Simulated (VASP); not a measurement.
**BaO: lattice, stiffness and zone-centre modes**

What lattice, stiffness and vibrations does BaO have at one level of theory? The starting structure is a computed structure from the Materials Project. All runs use LDA.

Main program and level: VASP 6.6.1; Kohn-Sham DFT with plane waves and PAW; LDA.

**1. The starting structure**

Symmetry: Fm-3m, No. 225, cubic system. The conventional cell has a = 5.581 Å, b = 5.581 Å, c = 5.581 Å, α = 90.00°, β = 90.00°, γ = 90.00°. Nearest to Ba lie 6 O at 2.79 Å. Nearest to O lie 6 Ba at 2.79 Å. Farther neighbours and most contacts between anions are not listed.

As a file:

```
Ba O
1.0
     0.00000    2.79039    2.79039
     2.79039    0.00000    2.79039
     2.79039    2.79039    0.00000
Ba O
1 1
Direct
  0.00000 0.00000 0.00000
  0.50000 0.50000 0.50000
```

**2. Relaxation**

This run starts from the cell of an earlier relaxation, which isn't shown; the restart sets up the plane waves anew.

File INCAR:

```
SYSTEM = BaO
PREC = Accurate
ENCUT = 560
EDIFF = 1E-07
NELM = 100
ISMEAR = 0
SIGMA = 0.03
LREAL = .FALSE.
ALGO = Normal
GGA = CA
NBANDS = 14
LORBIT = 11
LWAVE = .FALSE.
LCHARG = .FALSE.
KPAR = 4
IBRION = 2
NSW = 50
ISIF = 3
EDIFFG = -0.002
```

File POSCAR:

```
BaO
1.0
    0.0000000000      2.7397449646      2.7397449646
    2.7397449646      0.0000000000      2.7397449646
    2.7397449646      2.7397449646      0.0000000000
Ba O
1 1
Direct
    0.0000000000      0.0000000000      0.0000000000
    0.5000000000      0.5000000000      0.5000000000
```

File KPOINTS:

```
Automatic mesh
0
Gamma
6 6 6
0 0 0
```

The projector-augmented-wave data sets are Ba_sv and O (LDA family, release 64).

On the command line:

```bash
$ mpirun -np 4 vasp_std
```

What it wrote:

```text
[banner, memory and clock lines left out]
running    4 mpi-ranks, on    1 nodes
 distrk:  each k-point on    1 cores,    4 groups
 distr:  one band on    1 cores,    1 groups

 POSCAR found type information on POSCAR BaO
 POSCAR found :  2 types and       2 ions
 LDA part: xc-table for (Slater(with rela. corr.)+CA(PZ))
 , standard interpolation
 POSCAR, INCAR and KPOINTS ok, starting setup
 FFT: planning ... GRIDC
 FFT: planning ... GRID_SOFT
 FFT: planning ... GRID
 WAVECAR not read
 entering main loop
       N       E                     dE             d eps       ncg     rms          rms(c)
DAV:   1     0.817501928669E+02    0.81750E+02   -0.81801E+03   448   0.112E+03
DAV:   2    -0.113169772110E+02   -0.93067E+02   -0.83510E+02   652   0.221E+02
DAV:   3    -0.156376762818E+02   -0.43207E+01   -0.42785E+01   562   0.454E+01
DAV:   4    -0.156933800488E+02   -0.55704E-01   -0.55653E-01   518   0.530E+00
DAV:   5    -0.156950859257E+02   -0.17059E-02   -0.17059E-02   556   0.747E-01    0.954E+00
DAV:   6    -0.134397488009E+02    0.22553E+01   -0.90923E+00   454   0.235E+01    0.655E+00
DAV:   7    -0.131736474976E+02    0.26610E+00   -0.77513E-01   504   0.692E+00    0.230E+00
DAV:   8    -0.131121419378E+02    0.61506E-01   -0.10725E-01   502   0.311E+00    0.605E-01
DAV:   9    -0.131111977042E+02    0.94423E-03   -0.91753E-03   550   0.805E-01    0.197E-01
DAV:  10    -0.131112923419E+02   -0.94638E-04   -0.12646E-03   484   0.312E-01    0.645E-02
DAV:  11    -0.131112420882E+02    0.50254E-04   -0.18824E-04   484   0.138E-01    0.305E-02
DAV:  12    -0.131112355074E+02    0.65808E-05   -0.94562E-06   516   0.297E-02    0.138E-03
DAV:  13    -0.131112355200E+02   -0.12605E-07   -0.41258E-07   496   0.525E-03
   1 F= -.13111236E+02 E0= -.13111236E+02  d E =-.131112E+02
 curvature:   0.00 expect dE= 0.000E+00 dE for cont linesearch  0.000E+00
 trial: gam= 0.00000 g(F)=  0.102E-59 g(S)=  0.322E-06 ort = 0.000E+00 (trialstep = 0.100E+01)
 search vector abs. value=  0.322E-06
 reached required accuracy - stopping structural energy minimisation
```

It took 3.2 s on 4 MPI ranks of Intel Xeon 6975P-C (Granite Rapids), shared host; peak memory 0.56 GiB; 9.6 s of CPU time.

Lines that name or quote the potential files are left out of all logs, and their timing lines are given in words.

Parts of OUTCAR (step 2):

```text
ion  position               nearest neighbor table
   1  0.000  0.000  0.000-   2 2.74   2 2.74   2 2.74   2 2.74   2 2.74   2 2.74
   2  0.500  0.500  0.500-   1 2.74   1 2.74   1 2.74   1 2.74   1 2.74   1 2.74

  LATTYP: Found a face centered cubic cell.
 ALAT       =     5.4794899292

 Subroutine GETGRP returns: Found 48 space group operations
 (whereof 48 operations were pure point group operations)

The static configuration has the point symmetry O_h .

 Found     16 irreducible k-points:

   k-points           NKPTS =     16   k-points in BZ     NKDIM =     16   number of bands    NBANDS=     14

   dimension x,y,z NGX =    30 NGY =   30 NGZ =   30
   dimension x,y,z NGXF=    60 NGYF=   60 NGZF=   60

   ENCUT  =  560.0 eV  41.16 Ry    6.42 a.u.   7.48  7.48  7.48*2*pi/ulx,y,z

   NELECT =      16.0000    total number of electrons

 k-points in reciprocal lattice and weights: Automatic mesh
   0.00000000  0.00000000  0.00000000       0.005
   0.16666667  0.00000000  0.00000000       0.037
   0.33333333  0.00000000  0.00000000       0.037
   0.50000000  0.00000000  0.00000000       0.019
   0.16666667  0.16666667  0.00000000       0.028
   0.33333333  0.16666667  0.00000000       0.111
   0.50000000  0.16666667  0.00000000       0.111
  -0.33333333  0.16666667  0.00000000       0.111
  -0.16666667  0.16666667  0.00000000       0.056
[...]
-0.33333333  0.33333333  0.16666667       0.111
  -0.33333333  0.50000000  0.16666667       0.056

 average (electrostatic) potential at core
       1 -34.9447       2 -71.8622

 E-fermi :   1.9528

 k-point     1 :       0.0000    0.0000    0.0000
  band No.  band energies     occupation
    ...
      4      -8.4365      2.00000
      5      -8.4365      2.00000
      6       1.3204      2.00000
      7       1.3204      2.00000
      8       1.3204      2.00000
      9       5.2309      0.00000
     10       6.3465      0.00000
     11       6.3465      0.00000
     12       6.3465      0.00000
     13       8.7447      0.00000
    ...

 k-point     2 :       0.1667    0.0000    0.0000
  band No.  band energies     occupation
    ...
      4      -8.4706      2.00000
      5      -8.4706      2.00000
      6       0.7417      2.00000
      7       0.9609      2.00000
      8       0.9609      2.00000
      9       6.0573      0.00000
     10       6.4596      0.00000
     11       6.8800      0.00000
     12       6.8800      0.00000
     13       9.4714      0.00000
    ...

 k-point     3 :       0.3333    0.0000    0.0000
  band No.  band energies     occupation
    ...
      4      -8.5361      2.00000
      5      -8.5361      2.00000
      6      -0.0975      2.00000
      7       0.3600      2.00000
      8       0.3600      2.00000
      9       6.2880      0.00000
     10       8.1737      0.00000
     11       8.1737      0.00000
     12       8.6755      0.00000
     13      11.0868      0.00000
    ...

  Total        0.0021093      0.0021093      0.0021093      0.0000000     -0.0000000      0.0000000
  in kB        0.0821642      0.0821642      0.0821642      0.0000000     -0.0000000      0.0000000
  external PRESSURE =       0.0821642 kB  Pullay stress =       0.0000000 kB

  energy-cutoff  :      560.00
  volume of cell :       41.13
      direct lattice vectors                 reciprocal lattice vectors
     0.000000000  2.739744965  2.739744965    -0.182498739  0.182498739  0.182498739
     2.739744965  0.000000000  2.739744965     0.182498739 -0.182498739  0.182498739
     2.739744965  2.739744965  0.000000000     0.182498739  0.182498739 -0.182498739

 POSITION                                       TOTAL-FORCE (eV/Angst)
 -----------------------------------------------------------------------------------
      0.00000      0.00000      0.00000        -0.000000     -0.000000      0.000000
      2.73974      2.73974      2.73974         0.000000      0.000000     -0.000000
 -----------------------------------------------------------------------------------
    total drift:                                0.000000      0.000000      0.000000

  FREE ENERGIE OF THE ION-ELECTRON SYSTEM (eV)
  ---------------------------------------------------
  free  energy   TOTEN  =       -13.1112355200 eV

  energy  without entropy=      -13.1112355200  energy(sigma->0) =      -13.11123552

 reached required accuracy - stopping structural energy minimisation

 total charge
# of ion       s       p       d       tot
------------------------------------------
    1        2.018   5.615   0.362   7.995
    2        1.547   3.370   0.000   4.917
--------------------------------------------------
tot          3.565   8.985   0.362  12.912

[... 3 further parts left out ...]
```

The run keeps the 48 symmetry operations of its start, so it cannot find a distortion of lower symmetry.

The relaxed cell holds 20.565 Å³ an atom, with a = 5.479 Å (-1.8 % against the database cell). Pressures at 0.985 and 1.015 times this volume, from two more relaxations that aren't shown, give a bulk modulus of 84.9 GPa.

**3. Elastic constants**

File INCAR:

```
SYSTEM = BaO
PREC = Accurate
ENCUT = 800
EDIFF = 1E-08
NELM = 100
ISMEAR = 0
SIGMA = 0.03
LREAL = .FALSE.
ALGO = Normal
GGA = CA
NBANDS = 14
LORBIT = 11
LWAVE = .FALSE.
LCHARG = .FALSE.
KPAR = 4
IBRION = 6
NFREE = 2
POTIM = 0.015
ISIF = 3
NSW = 1
```

POSCAR is that of step 2.

File KPOINTS:

```
Automatic mesh
0
Gamma
8 8 8
0 0 0
```

On the command line:

```bash
$ mpirun -np 4 vasp_std
```

What it wrote:

```text
[... set-up lines as in an earlier step ...]
 entering main loop
       N       E                     dE             d eps       ncg     rms          rms(c)
DAV:   1     0.100084541588E+03    0.10008E+03   -0.10303E+04   812   0.150E+03
DAV:   2    -0.104517596043E+02   -0.11054E+03   -0.97959E+02  1086   0.241E+02
DAV:   3    -0.156095014299E+02   -0.51577E+01   -0.50993E+01  1094   0.537E+01
DAV:   4    -0.156989116766E+02   -0.89410E-01   -0.89401E-01   946   0.693E+00
[...]
DAV:  14    -0.131164913980E+02   -0.24373E-07   -0.83957E-08   966   0.222E-03    0.868E-04
DAV:  15    -0.131164913762E+02    0.21887E-07   -0.33689E-08   878   0.160E-03    0.468E-05
DAV:  16    -0.131164913762E+02   -0.38426E-10   -0.17324E-09   436   0.349E-04
   1 F= -.13116491E+02 E0= -.13116491E+02  d E =-.157766E-20
[... from here on, the cycles between the ionic steps are left out ...]
   2 F= -.13112247E+02 E0= -.13112247E+02  d E =-.127662E-13
   3 F= -.13111460E+02 E0= -.13111460E+02  d E =-.257562E-32
   4 F= -.13112247E+02 E0= -.13112247E+02  d E =-.127479E-13
   5 F= -.13111460E+02 E0= -.13111460E+02  d E =-.257093E-32
   6 F= -.13112247E+02 E0= -.13112247E+02  d E =-.127411E-13
   7 F= -.13111460E+02 E0= -.13111460E+02  d E =-.259216E-32
   8 F= -.13115457E+02 E0= -.13115457E+02  d E =-.975047E-31
   9 F= -.13115457E+02 E0= -.13115457E+02  d E =-.100735E-30
  10 F= -.13115457E+02 E0= -.13115457E+02  d E =-.990632E-31
  11 F= -.13115457E+02 E0= -.13115457E+02  d E =-.996119E-31
  12 F= -.13115457E+02 E0= -.13115457E+02  d E =-.986114E-31
  13 F= -.13115457E+02 E0= -.13115457E+02  d E =-.993398E-31
  14 F= -.13116419E+02 E0= -.13116419E+02  d E =-.160628E-20
  15 F= -.13116419E+02 E0= -.13116419E+02  d E =-.161109E-20
  16 F= -.13116419E+02 E0= -.13116419E+02  d E =-.161785E-20
  17 F= -.13116419E+02 E0= -.13116419E+02  d E =-.160899E-20
 Finite differences progress:
  Degree of freedom:   8/  8
  Displacement:        2/  2
  Total:              16/ 16
```

It took 2.6 min on 4 MPI ranks; peak memory 1.6 GiB; 10 min of CPU time.

Parts of OUTCAR (step 3):

```text
  Total        0.0092933      0.0043182      0.0043182      0.0000000      0.0000000      0.0000000
  in kB        0.3620093      0.1682092      0.1682092      0.0000000      0.0000000      0.0000000
  external PRESSURE =       0.2328092 kB  Pullay stress =       0.0000000 kB

 POSITION                                       TOTAL-FORCE (eV/Angst)
 -----------------------------------------------------------------------------------
      0.00000      0.00000      0.00000        -0.009610      0.000000      0.000000
      2.72474      2.73974      2.73974         0.009610      0.000000      0.000000
 -----------------------------------------------------------------------------------
    total drift:                                0.000010     -0.000000      0.000000

  FREE ENERGIE OF THE ION-ELECTRON SYSTEM (eV)
  ---------------------------------------------------
  free  energy   TOTEN  =       -13.1164190610 eV

  energy  without entropy=      -13.1164190610  energy(sigma->0) =      -13.11641906

[... 3 further parts left out ...]
[key lines of the parts left out:]
E-fermi :   1.9576
```

The last energy, forces and stress in OUTCAR belong to the last displaced cell, not to that of POSCAR.

The elastic tensor has C11 = 160.9, C12 = 47.6, C44 = 36.1 GPa; its Hill averages are a bulk modulus of 85.3 and a shear modulus of 43.3 GPa.

**4. Modes of the relaxed cell**

File INCAR:

```
SYSTEM = BaO
PREC = Accurate
ENCUT = 560
EDIFF = 1E-08
NELM = 100
ISMEAR = 0
SIGMA = 0.03
LREAL = .FALSE.
ALGO = Normal
GGA = CA
NBANDS = 14
LORBIT = 11
LWAVE = .FALSE.
LCHARG = .FALSE.
KPAR = 4
IBRION = 8
LEPSILON = .TRUE.
LPEAD = .TRUE.
ISIF = 2
```

POSCAR is that of step 3.

File KPOINTS:

```
Automatic mesh
0
Gamma
14 14 14
0 0 0
```

On the command line:

```bash
$ mpirun -np 4 vasp_std
```

What it wrote:

```text
[... set-up lines as in an earlier step ...]
 entering main loop
       N       E                     dE             d eps       ncg     rms          rms(c)
DAV:   1     0.850060332170E+02    0.85006E+02   -0.84109E+03  2912   0.114E+03
DAV:   2    -0.113131955117E+02   -0.96319E+02   -0.85318E+02  4150   0.217E+02
DAV:   3    -0.156295776869E+02   -0.43164E+01   -0.42814E+01  3678   0.468E+01
DAV:   4    -0.156936932571E+02   -0.64116E-01   -0.64096E-01  3566   0.566E+00
[...]
DAV:  14    -0.131113545210E+02   -0.22606E-07   -0.91798E-08  3476   0.242E-03    0.870E-04
DAV:  15    -0.131113544990E+02    0.22018E-07   -0.34596E-08  3108   0.165E-03    0.598E-05
DAV:  16    -0.131113544986E+02    0.35152E-09   -0.17833E-09  1600   0.348E-04
   1 F= -.13111354E+02 E0= -.13111354E+02  d E =-.607927E-18
 Linear response reoptimize wavefunctions to high precision
DAV:   1    -0.131113544985E+02    0.10073E-09   -0.23992E-10  1660   0.123E-04
DAV:   2    -0.131113544985E+02   -0.33424E-10   -0.34826E-11  1522   0.371E-05
 Linear response to external field (no local field effect), progress :
[...]
RMM:  13    -0.185046797897E+00    0.60800E-08   -0.37503E-09 11996   0.277E-06    0.454E-07
 first order change of Fermi-energy  -0.86220E-03
 force on displaced ion       1 direction 1 :  -0.642   0.000   0.000
 Born effective charge ion    1 direction 1 :   2.797   0.000   0.000
 Linear response progress:
  Degree of freedom:   2/  2
       N       E                     dE             d eps       ncg     rms          rms(c)
RMM:   1    -0.362148905390E+00   -0.36215E+00    0.25619E-01 13020   0.344E+00
RMM:   2    -0.358064496897E+00    0.40844E-02   -0.51049E-03 10883   0.382E-01    0.103E-01
RMM:   3    -0.359084581208E+00   -0.10201E-02   -0.91543E-04 10961   0.133E-01    0.567E-02
RMM:   4    -0.360563053126E+00   -0.14785E-02   -0.49443E-04 10498   0.121E-01    0.149E-02
[...]
RMM:  11    -0.360506796976E+00   -0.18669E-06   -0.37016E-09 14589   0.326E-05    0.491E-06
RMM:  12    -0.360506812348E+00   -0.15372E-07   -0.25003E-08 14979   0.112E-05    0.565E-07
RMM:  13    -0.360506811944E+00    0.40411E-09   -0.17624E-08 13066   0.365E-06    0.284E-07
 first order change of Fermi-energy   0.94239E-03
 force on displaced ion       2 direction 1 :  -0.642   0.000   0.000
 Born effective charge ion    2 direction 1 :  -2.797   0.000   0.000
 Born effective charges drift removed
 Linear response finished
```

The job ended after 3.6 min (4 MPI ranks; peak memory 2.8 GiB).

From OUTCAR (step 4):

```text
  Total        0.0008055      0.0008055      0.0008055      0.0000000     -0.0000000      0.0000000
  in kB        0.0313785      0.0313785      0.0313785      0.0000000     -0.0000000      0.0000000
  external PRESSURE =       0.0313785 kB  Pullay stress =       0.0000000 kB

 POSITION                                       TOTAL-FORCE (eV/Angst)
 -----------------------------------------------------------------------------------
      0.00000      0.00000      0.00000         0.000000      0.000000      0.000000
      2.73974      2.73974      2.73974         0.000000     -0.000000     -0.000000
 -----------------------------------------------------------------------------------
    total drift:                                0.000000      0.000000      0.000000

 MACROSCOPIC STATIC DIELECTRIC TENSOR (including local field effects in DFT)
 ------------------------------------------------------
           4.388128    -0.000000    -0.000000
          -0.000000     4.388128    -0.000000
           0.000000     0.000000     4.388128
 ------------------------------------------------------

 MACROSCOPIC STATIC DIELECTRIC TENSOR IONIC CONTRIBUTION
 ------------------------------------------------------
          53.582096    -0.000000     0.000000
          -0.000000    53.582096     0.000000
           0.000000     0.000000    53.582096
 ------------------------------------------------------

[... 1 part as in an earlier step ...]

[... 1 further part left out ...]
```

The zone-centre modes at 20.565 Å³ an atom are T1u 110.4 cm⁻¹.

**5. Modes at 0.97 of that volume**

Shape and positions were first relaxed at this volume, in a run that isn't shown.

INCAR is that of step 4.

File POSCAR:

```
BaO
1.0
    0.0000000000      2.7120688808      2.7120688808
    2.7120688808      0.0000000000      2.7120688808
    2.7120688808      2.7120688808      0.0000000000
Ba O
1 1
Direct
    0.0000000000      0.0000000000      0.0000000000
    0.5000000000      0.5000000000      0.5000000000
```

KPOINTS is that of step 4.

On the command line:

```bash
$ mpirun -np 4 vasp_std
```

What it wrote:

```text
[... set-up lines as in an earlier step ...]
 entering main loop
       N       E                     dE             d eps       ncg     rms          rms(c)
DAV:   1     0.844737983800E+02    0.84474E+02   -0.84509E+03  2912   0.114E+03
DAV:   2    -0.114299741563E+02   -0.95904E+02   -0.85189E+02  4204   0.217E+02
DAV:   3    -0.156451260623E+02   -0.42152E+01   -0.41751E+01  3642   0.464E+01
DAV:   4    -0.157022533099E+02   -0.57127E-01   -0.57113E-01  3490   0.551E+00
[...]
DAV:  14    -0.131001106572E+02   -0.16659E-07   -0.67368E-08  3386   0.220E-03    0.717E-04
DAV:  15    -0.131001106418E+02    0.15390E-07   -0.22110E-08  2996   0.136E-03    0.562E-05
DAV:  16    -0.131001106415E+02    0.26898E-09   -0.12077E-09  1612   0.287E-04
   1 F= -.13100111E+02 E0= -.13100111E+02  d E =-.738935E-21
 Linear response reoptimize wavefunctions to high precision
DAV:   1    -0.131001106415E+02    0.45929E-10   -0.15431E-10  1636   0.102E-04
 Linear response to external field (no local field effect), progress :
  Direction:   1
[...]
RMM:  12    -0.184012652807E+00   -0.21160E-08   -0.17754E-08 14206   0.122E-05    0.111E-06
 first order change of Fermi-energy  -0.16225E+00
 force on displaced ion       1 direction 1 :  -0.852   0.000   0.000
 Born effective charge ion    1 direction 1 :   2.834   0.000   0.000
 Linear response progress:
  Degree of freedom:   2/  2
       N       E                     dE             d eps       ncg     rms          rms(c)
RMM:   1    -0.362336981130E+00   -0.36234E+00    0.25355E-01 13056   0.346E+00
RMM:   2    -0.358133337661E+00    0.42036E-02   -0.52200E-03 10904   0.388E-01    0.105E-01
RMM:   3    -0.359191900268E+00   -0.10586E-02   -0.97445E-04 10972   0.137E-01    0.579E-02
RMM:   4    -0.360713613977E+00   -0.15217E-02   -0.50688E-04 10471   0.123E-01    0.153E-02
[...]
RMM:  11    -0.360667938130E+00   -0.17141E-06    0.30478E-08 14599   0.404E-05    0.509E-06
RMM:  12    -0.360667961482E+00   -0.23351E-07    0.15185E-08 14875   0.203E-05    0.539E-07
RMM:  13    -0.360667959235E+00    0.22470E-08    0.44079E-09 13084   0.129E-05    0.243E-07
 first order change of Fermi-energy   0.16018E+00
 force on displaced ion       2 direction 1 :  -0.838   0.000   0.000
 Born effective charge ion    2 direction 1 :  -2.834   0.000   0.000
 Born effective charges drift removed
 Linear response finished
```

Wall time 3.2 min (4 MPI ranks); peak memory 2.8 GiB; 13 min of CPU time.

[end of part 1 of 2]

[Lines on the potential files, build, host, timing and source positions are cut from VASP's logs without a mark.]

[Logs are printed without paths, hosts, clocks, repeated set-up lines and the standing remarks that a program may print on its own settings, such as how far it seeks lower states.]

[Hosts, paths, dates, database ids (printed as entryN), source tags and the programs' standing remarks are cut or masked in the printed files.]
